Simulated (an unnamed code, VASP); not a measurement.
# Cross-check of Si2Mo between VASP and the unnamed code, part 2 of 2

One calculation is typed for both programs; each brings its own data sets. How far apart do they land? Of the first pair: The cell is taken from a series of runs on this material, whose earlier steps may have relaxed, scaled, displaced or heated it; both programs get it as it stands.

VASP 6.6.1 and the unnamed code.

So far: The structure; VASP: relaxation of cell and atoms, PBEsol.

## 3. The unnamed code: relaxation of cell and atoms, PBEsol

Level of this step: the unnamed code beside VASP: Kohn-Sham DFT, plane waves, PBEsol (unnamed code).

The unnamed code runs on its default PAW (the set named soft_2) files.

The same cell, functional, mesh and smearing now go to the unnamed code, which takes its cutoff from its data sets.

File input.yaml:

```yaml
crystal:
  lattice:
    - [4.5854715599, 0.0, 0.0]
    - [-2.29273578, 3.9711348592, 0.0]
    - [0.0, 0.0, 6.5797601]
  atoms:
    - { symbol: Si, position: [0.16387298, 0.83612702, 0.83333333] }
    - { symbol: Si, position: [0.32774596, 0.16387298, 0.16666667] }
    - { symbol: Si, position: [0.83612702, 0.67225404, 0.5] }
    - { symbol: Si, position: [0.83612702, 0.16387298, 0.83333333] }
    - { symbol: Si, position: [0.67225404, 0.83612702, 0.16666667] }
    - { symbol: Si, position: [0.16387298, 0.32774596, 0.5] }
    - { symbol: Mo, position: [0.5, 0.0, 0.5] }
    - { symbol: Mo, position: [0.0, 0.5, 0.16666667] }
    - { symbol: Mo, position: [0.5, 0.5, 0.83333333] }
kpoints:
  mp_grid: { grid: [9, 9, 6] }
hamiltonian:
  xc: pbesol
scf:
  occupations: { method: gaussian, width: 0.1 }
output:
  forces: true
  stress: true
  eigenvalues: true
relax:
  adjacent_minimum: "off"
  f_tol: 0.005
  max_steps: 60
  cell: { stress_tol: 0.03 }
```

Launch:

```console
$ dft run input.yaml --threads 4 --pin off --max-ram 16384MiB --backend cpu --events-out ev --progress --plain --runs-dir out
```

Numbers of over 12 decimals in the logs are rounded to 6 here.

Output:

```text
Engine: dft, aarch64-unknown-linux-gnu
Pseudopotentials: kind: paw
Pseudopotential: Si, paw, valence charge 4, recommended cutoff 420 eV (normal), Si.paw
Pseudopotential: Mo, paw, valence charge 14, recommended cutoff 420 eV (normal), Mo.paw
Functional definition: PBEsol
  exchange = pbesol_x
  correlation = pbesol_c
Crystal: 9 atoms, lattice volume = 119.814 Å³
Basis set: ecut = 420 eV, 2331 PW (Γ), exchange–correlation on 64×64×90 points (8 copies of the dense FFT grid, shifted against one another)
Bands: 42, of which v1, the nominal top of the filled ones, is band 33 counted from 1 (32 counted from 0)
Symmetry: 12 space group operations
Space group: P6222 (ITA 180), of the structure as read, at distance tolerance 4.9e-5 Å
k-points: 48 of 486 (time reversal used)
Non-local potential: Si, projectors of the file, l = 0: 2, l = 1: 2, l = 2: 2
Non-local potential: Mo, projectors of the file, l = 0: 3, l = 1: 2, l = 2: 2, l = 3: 1
PAW form: soft (Blöchl's): semilocal exchange-correlation on the pseudo side does not see the compensation charge
PAW frozen core: Si, regenerated for the run's functional, and the local potential with it (the file was generated under x = pbe(κ = 0.804, μ = 0.219515), c = pbe(β = 0.066725))
PAW frozen core: Mo, regenerated for the run's functional, and the local potential with it (the file was generated under x = pbe(κ = 0.804, μ = 0.219515), c = pbe(β = 0.066725))
PAW one-centre angular grid: Si, 110 points (default); XC on 64 Gauss nodes
PAW one-centre angular grid: Mo, 590 points (default); XC on 64 Gauss nodes
Initial density: superposition of atomic densities (neutral atoms: chi_scale 0, normalization atom), corrected by the library's trained network
Initial wavefunctions: pseudopotential atomic-orbital guess
Functional: x = pbesol(κ = 0.804, μ = 0.123457), c = pbesol(β = 0.046)
SCF iter   1: F=—  HF=-18426.551108 eV  |F-HF|=—  |Δ(HF+E_count)|=         —  Δρ=6.61e-3  dr2=4.43e-2  ethr=1.77e-3  ⟨swp⟩=7.2  Hψ=8598  notcnv=0
preconditioner: auto → Resta (q_TF=auto, 2.470 Å⁻¹)  ε∞=10.3  [insulator: Δε(μ)=0.189 eV  Ē_g=7.217 eV  σ=0.100 eV  W_gap=0.82  n_scr=22 (ndim 8)  ℏωp=22.0 eV  f_vac=0.000  D(μ)=0.12/eV (n_scr^D=0)  ε∞_Penn≈10.3]
SCF iter   2: F=—  HF=-18426.547326 eV  |F-HF|=—  |Δ(HF+E_count)|=   3.78e-3  Δρ=3.45e-3  dr2=8.71e-3  ethr=6.70e-5  ⟨swp⟩=1.3  Hψ=2417  notcnv=0
SCF iter   3: F=—  HF=-18426.546263 eV  |F-HF|=—  |Δ(HF+E_count)|=   1.06e-3  Δρ=5.17e-4  dr2=2.78e-4  ethr=1.32e-5  ⟨swp⟩=2.6  Hψ=2808  notcnv=0
SCF iter   4: F=—  HF=-18426.546230 eV  |F-HF|=—  |Δ(HF+E_count)|=   3.27e-5  Δρ=6.72e-5  dr2=2.74e-6  ethr=4.21e-7  ⟨swp⟩=2.2  Hψ=2669  notcnv=0
SCF iter   5: F=—  HF=-18426.546133 eV  |F-HF|=—  |Δ(HF+E_count)|=   9.66e-5  Δρ=8.54e-6  dr2=4.06e-8  ethr=4.15e-9  ⟨swp⟩=2.1  Hψ=2873  notcnv=0
SCF iter   6: F=-18426.546133 eV  HF=-18426.546133 eV  |F-HF|=7.02e-10  |Δ(HF+E_count)|=  3.35e-10  Δρ=1.26e-6  dr2=1.68e-9  ethr=6.16e-11  ⟨swp⟩=7.3  Hψ=7591  notcnv=0
SCF 1 converged in 6 iterations: F = -18426.546133 eV  dr2 = 1.68e-9
  greatest PAW one-centre occupation: 0.999 electrons in one spin orbital (limit 2), on the Mo atom at site 8 (counted from 0), in its partial waves of l = 0
relax step   1: F+E_penalty+E_count = -18426.54613349 eV  Δ(F+E_penalty+E_count) = +0.000e0 eV  max|allowed force component| = 4.144e-2 eV/Å  Δτ_max = 0.0000 Å  P = -1.499 GPa  Ω = 119.814 Å³  (6 SCF iters, dr2 threshold 1.00e-7 eV, accepted)
[...]
relax step   3: F+E_penalty+E_count = -18426.55044514 eV  Δ(F+E_penalty+E_count) = -3.100e-4 eV  max|allowed force component| = 9.545e-4 eV/Å  Δτ_max = 0.0005 Å  P = -0.003 GPa  Ω = 119.000 Å³  energy of the carried Pulay correction = +1.739e-4 eV  (6 SCF iters, dr2 threshold 5.78e-7 eV, accepted)
[...]
relax step   4: F+E_penalty+E_count = -18426.55027780 eV  Δ(F+E_penalty+E_count) = +1.673e-4 eV  max|allowed force component| = 9.519e-4 eV/Å  Δτ_max = 0.0000 Å  P = -0.005 GPa  Ω = 119.000 Å³  stress off target by 6.20e-3 GPa  SCF on the basis re-selected at this cell (its energy is not comparable with the rows above)  (8 SCF iters)
basis re-selected at this cell: Δ(F+E_penalty+E_count) = +1.673e-4 eV, ΔP = -0.002 GPa vs the last step (what re-selecting the basis moved, of the pressure what is left beyond the Pulay correction that the steps carried, after the strain that the cell walked since its last selection, with what the two solves' SCF thresholds leave and, on support functions, any second-order correction that the steps lacked; it is no m [...]
SCF converged after 8 iterations
Free energy (F): -18426.550278 eV
Harris-Foulkes:  -18426.550278 eV  (|F-HF|=0.00e0)
Internal energy: -18426.549566 eV  (E = F + TS)
E sigma→0 (E₀):  -18426.549922 eV
Entropy (-TS):   -0.000711 eV (-0.079 meV/atom)
Fermi energy:    16.718466 eV
--- Per-component energies (eV) ---
  E_band       = -124.680406
  E_kinetic    = 1598.659647
  E_local      = -3416.808891  (includes V_loc(G=0)·N_el)
  E_nonlocal   = 585.379756
  E_hartree    = 1273.526967
  E_xc         = -891.433917
  E_vxc        = -987.785077  (∫ρ·V_xc dr)
  E_paw        = -12425.609647  (= ΣΔE_a)
  E_vpaw       = -451.179875  (= ΣTr[D̂ρ^β])
  E_aug_tail   = 0.000101  (compensation charges beyond the density's cutoff)
  E_ewald      = -5151.080844
  E_core_change = 0.817262  (= ΣΔE_core)
  E_smearing   = -0.000711  (= −TS)
  E_closure    = 0.000000  (closes the sum)
  Σ components = -18426.550278   (vs F -18426.550278, Δ=0.00e0)
--- Forces (eV/Å), atoms counted from 1 ---
  atom   1  Si     0.00082434    -0.00047593    -0.00000000
  atom   2  Si     0.00082434     0.00047593     0.00000000
  atom   3  Si     0.00000000    -0.00095186     0.00000000
  atom   4  Si    -0.00082434     0.00047593     0.00000000
  atom   5  Si    -0.00082434    -0.00047593    -0.00000000
  atom   6  Si    -0.00000000     0.00095186    -0.00000000
  atom   7  Mo     0.00000000     0.00000000     0.00000000
  atom   8  Mo    -0.00000000     0.00000000    -0.00000000
  atom   9  Mo    -0.00000000    -0.00000000     0.00000000
  max |Σ_I F_I| component: 6.65e-17 eV/Å
--- Stress (GPa, compression-positive) ---
       -0.006202       0.000000       0.000000
        0.000000      -0.006202      -0.000000
        0.000000      -0.000000      -0.002896
  P = ⅓ Tr σ = -0.0051 GPa (-0.051 kbar)
--- Band table (eV; the first three rows and the last of 48) ---
  k-point 0: bands = [... 29 lower, 13.6488, 13.9518, 14.5670, 15.8498, 18.6990, 19.0699, 19.0699, 19.2026, ... 5 higher]
  k-point 1: bands = [... 29 lower, 13.7475, 14.0757, 14.6233, 16.0716, 18.7840, 18.8553, 19.1135, 19.1559, ... 5 higher]
  k-point 2: bands = [... 29 lower, 14.4495, 14.5861, 14.8907, 16.3347, 18.7569, 18.7691, 18.8323, 19.1790, ... 5 higher]
  k-point 47: bands = [... 29 lower, 14.7975, 15.1688, 15.1688, 16.0761, 17.2952, 17.8816, 17.8816, 18.5171, ... 5 higher]
--- Relaxed structure (3 steps of the walk, 3 accepted, 1 SCFs on fresh bases) ---
  F+E_penalty+E_count = -18426.55027780 eV   max|allowed force component| = 9.519e-4 eV/Å   (the final SCF, on the basis selected at the relaxed cell)
  cell:  # Å, volume = 118.9996 Å³
    - [4.574440, 2.879816685500878e-11, 0]
    - [-2.287220, 3.961582, 0]
    - [0, 0, 6.566575]
  atoms:
    - { symbol: Si, position: [0.164168, 0.835832, 0.833333] }
    - { symbol: Si, position: [0.328335, 0.164168, 0.166667] }
    - { symbol: Si, position: [0.835832, 0.671665, 0.5] }
    - { symbol: Si, position: [0.835832, 0.164168, 0.833333] }
    - { symbol: Si, position: [0.671665, 0.835832, 0.166667] }
    - { symbol: Si, position: [0.164168, 0.328335, 0.5] }
    - { symbol: Mo, position: [0.5, 0, 0.5] }
    - { symbol: Mo, position: [-5.551115123125783e-17, 0.500000, 0.166667] }
    - { symbol: Mo, position: [0.500000, 0.5, 0.833333] }
```

Wall time 32 s (4 threads of Arm Neoverse V1, shared host); peak memory 0.6 GiB.

Reading the cycles: dr2 is the Hartree energy of the density residual (eV), the measure of convergence; HF is the Harris–Foulkes estimate of the energy, which meets the free energy F at convergence.

## 4. Differences

Known differences besides the potentials themselves: the cutoff is 420 eV in the unnamed code and 500 eV in VASP; the unnamed code makes its cores anew for this functional, VASP keeps those of its PBE data sets; the unnamed code adds a Pulay correction to the stress that steers its cell, VASP none. Total energies have different zeros and are not compared.

Compared:

```csv
quantity,unnamed code,VASP,difference
volume (Å³),119.00,119.20,-0.17 %
"edge a after relaxation, in the typed setting (Å)",4.574,4.577,-0.05 %
"edge c after relaxation, in the typed setting (Å)",6.567,6.571,-0.06 %
```

## 5. The unnamed code: relaxation of cell and atoms, PBE

The relaxed volume is the usual yardstick between codes: in a stiff, nearly cubic crystal its relative difference is about their pressure difference at one cell divided by the bulk modulus.

The two relaxations start from unlike cells of this crystal, so only their ends are compared.

Edit input.yaml of step 3 so:

```diff
@@ -18,3 +18,3 @@
 hamiltonian:
-  xc: pbesol
+  xc: pbe
 scf:
```

Output:

```text
[...]
Crystal: 9 atoms, lattice volume = 119.814 Å³
Basis set: ecut = 420 eV, 2331 PW (Γ), exchange–correlation on 64×64×90 points (8 copies of the dense FFT grid, shifted against one another)
Bands: 42, of which v1, the nominal top of the filled ones, is band 33 counted from 1 (32 counted from 0)
Symmetry: 12 space group operations
[...]
k-points: 48 of 486 (time reversal used)
[...]
- { symbol: Si, position: [0.327957, 0.163978, 0.166667] }
    - { symbol: Si, position: [0.836022, 0.672043020388, 0.500000] }
    - { symbol: Si, position: [0.836021510194, 0.163978, 0.833333] }
    - { symbol: Si, position: [0.672043, 0.836021510194, 0.166667] }
    - { symbol: Si, position: [0.163978, 0.327957, 0.500000] }
    - { symbol: Mo, position: [0.500000, 0, 0.500000] }
    - { symbol: Mo, position: [5.551115123125783e-17, 0.5, 0.166667] }
    - { symbol: Mo, position: [0.5, 0.5, 0.833333] }
[key lines of the parts left out:]
SCF converged after 6 iterations
Free energy (F): -18687.130088 eV
Fermi energy:    16.376046 eV
P = ⅓ Tr σ = 0.0074 GPa (0.074 kbar)
```

Elapsed: 39 s, on 4 threads of Arm Neoverse V1, shared host; peak memory 0.61 GiB.

## 6. VASP: relaxation of cell and atoms, PBE

Its own start cell and the same functional, mesh and smearing now go to VASP, with its own data sets.

File INCAR:

```
SYSTEM = Si2Mo
PREC = Accurate
ENCUT = 500
EDIFF = 1E-07
NELM = 120
ISMEAR = 0
SIGMA = 0.1
LREAL = .FALSE.
ALGO = Normal
GGA = PE
NBANDS = 42
LASPH = .TRUE.
LORBIT = 11
LWAVE = .FALSE.
LCHARG = .FALSE.
ISIF = 3
IBRION = 2
NSW = 80
EDIFFG = -0.005
GGA_COMPAT = .FALSE.
NELMIN = 4
EFERMI = MIDGAP
KPAR = 2
```

File POSCAR:

```
Si2Mo
1.0
    4.6140817110      0.0000000000      0.0000000000
   -2.3070408555      3.9959117320      0.0000000000
    0.0000000000      0.0000000000      6.6098912244
Si Mo
6 3
Direct
    0.1639399136      0.8360601047      0.8333332827
    0.3278795907      0.1639398953      0.1666667173
    0.8360601047      0.6721202095      0.5000000000
    0.8360600864      0.1639398953      0.8333332827
    0.6721201912      0.8360601047      0.1666667173
    0.1639397694      0.3278795387      0.5000000000
    0.5000000000      0.0000000000      0.5000000000
    0.9999999370      0.4999998741      0.1666667173
    0.4999999370      0.4999998741      0.8333332827
```

File KPOINTS:

```
Automatic mesh
0
Gamma
9 9 6
0 0 0
```

The projector-augmented-wave data sets are Si and Mo_sv (PBE family, release 64).

Launch:

```console
$ mpirun -np 2 vasp_std
```

Output:

```text
[banner, memory and clock lines left out]
running    2 mpi-ranks, on    1 nodes
[...]
LDA part: xc-table for (Slater+PW92), standard interpolation
 POSCAR, INCAR and KPOINTS ok, starting setup
[...]
entering main loop
       N       E                     dE             d eps       ncg     rms          rms(c)
DAV:   1     0.530203465034E+03    0.53020E+03   -0.35951E+04  4352   0.146E+03
DAV:   2    -0.455695083746E+02   -0.57577E+03   -0.55683E+03  4608   0.396E+02
DAV:   3    -0.715856188441E+02   -0.26016E+02   -0.25527E+02  5296   0.720E+01
DAV:   4    -0.720475457484E+02   -0.46193E+00   -0.45912E+00  4944   0.899E+00
[...]
DAV:  12    -0.695397263515E+02    0.13649E-05   -0.51084E-05  5150   0.354E-02    0.175E-02
DAV:  13    -0.695397246781E+02    0.16734E-05   -0.38905E-06  4846   0.847E-03    0.282E-03
DAV:  14    -0.695397246457E+02    0.32458E-07   -0.11955E-07  3234   0.160E-03
   1 F= -.69539725E+02 E0= -.69539403E+02  d E =-.695397E+02
[...]
DAV:   8    -0.695397077189E+02   -0.79397E-07   -0.60340E-09  2300   0.452E-04
   2 F= -.69539708E+02 E0= -.69539387E+02  d E =0.169268E-04
 trial-energy change:    0.000017  1 .order    0.000011   -0.000037    0.000059
 step:   0.3066(harm=  0.3864)  dis= 0.00003  next Energy=   -69.539730 (dE=-0.552E-05)
[...]
N       E                     dE             d eps       ncg     rms          rms(c)
DAV:   1    -0.695399381507E+02   -0.23051E-03   -0.47524E-03  4470   0.479E-01    0.170E-01
DAV:   2    -0.695397496608E+02    0.18849E-03   -0.13876E-03  4470   0.200E-01    0.363E-02
DAV:   3    -0.695397269230E+02    0.22738E-04   -0.10180E-04  4414   0.433E-02    0.134E-02
DAV:   4    -0.695397262699E+02    0.65312E-06   -0.12587E-05  4666   0.191E-02    0.873E-03
DAV:   5    -0.695397277774E+02   -0.15075E-05   -0.10568E-06  4848   0.619E-03    0.665E-03
DAV:   6    -0.695397290226E+02   -0.12452E-05   -0.43929E-07  4180   0.253E-03    0.818E-04
DAV:   7    -0.695397291790E+02   -0.15640E-06   -0.23628E-08  2248   0.758E-04    0.380E-04
DAV:   8    -0.695397291272E+02    0.51815E-07   -0.36914E-09  2190   0.348E-04
   3 F= -.69539729E+02 E0= -.69539408E+02  d E =-.448155E-05
[...]
reached required accuracy - stopping structural energy minimisation
```

OUTCAR, selected parts (step 6):

```text
  Total        0.0067966      0.0067966     -0.0011295      0.0000000      0.0000000     -0.0000000
  in kB        0.0893313      0.0893313     -0.0148452      0.0000000      0.0000000     -0.0000000
  external PRESSURE =       0.0546058 kB  Pullay stress =       0.0000000 kB

 POSITION                                       TOTAL-FORCE (eV/Angst)
 -----------------------------------------------------------------------------------
     -1.17247      3.34108      5.50863         0.001192     -0.000688     -0.000000
      1.13476      0.65516      1.10173         0.001192      0.000688     -0.000000
      2.30723      2.68593      3.30518        -0.000000     -0.001376     -0.000000
      3.47970      0.65516      5.50863        -0.001192      0.000688     -0.000000
      1.17247      3.34108      1.10173        -0.001192     -0.000688     -0.000000
      0.00000      1.31031      3.30518        -0.000000      0.001376     -0.000000
      2.30723      0.00000      3.30518        -0.000000      0.000000     -0.000000
      3.46084      1.99812      1.10173        -0.000000      0.000000      0.000000
      1.15361      1.99812      5.50863        -0.000000     -0.000000     -0.000000
 -----------------------------------------------------------------------------------
    total drift:                                0.000169      0.001179     -0.000826

  FREE ENERGIE OF THE ION-ELECTRON SYSTEM (eV)
  ---------------------------------------------------
  free  energy   TOTEN  =       -69.5397291272 eV

  energy  without entropy=      -69.5390866346  energy(sigma->0) =      -69.53940788

[... 2 parts as in an earlier step ...]

[... 2 further parts left out ...]
[key lines of the parts left out:]
E-fermi :  12.6817
```

## 7. Differences

Both answers:

```csv
quantity,unnamed code,VASP,difference
volume (Å³),121.81,121.90,-0.08 %
"edge a after relaxation, in the typed setting (Å)",4.613,4.614,-0.03 %
"edge c after relaxation, in the typed setting (Å)",6.609,6.610,-0.02 %
```

## 8. Summary of results

```yaml
difference_in_volume_relaxation_of_cell_and_atoms_pbesol: -0.17 %
difference_in_volume_relaxation_of_cell_and_atoms_pbe: -0.076 %
```

**Reading.** The difference in volume is -0.17 % (relaxation of cell and atoms, PBEsol), within the 1.2 % picked in this series as the mark of a large difference, as far as the stopping tolerances let one tell. 1 further pair of this series is not shown here. Such differences can come from data sets, numerical settings and the points named under the comparisons, not from the functional's error against experiment.

[Lines on the potential files, build, host, timing and source positions are cut from VASP's logs without a mark.]

[Logs are printed without paths, hosts, clocks, repeated set-up lines and the standing remarks that a program may print on its own settings, such as how far it seeks lower states.]

[Hosts, paths, dates, database ids (printed as entryN), source tags and the programs' standing remarks are cut or masked in the printed files.]

[VASP runs that did not converge can be left out without a line of their own.]
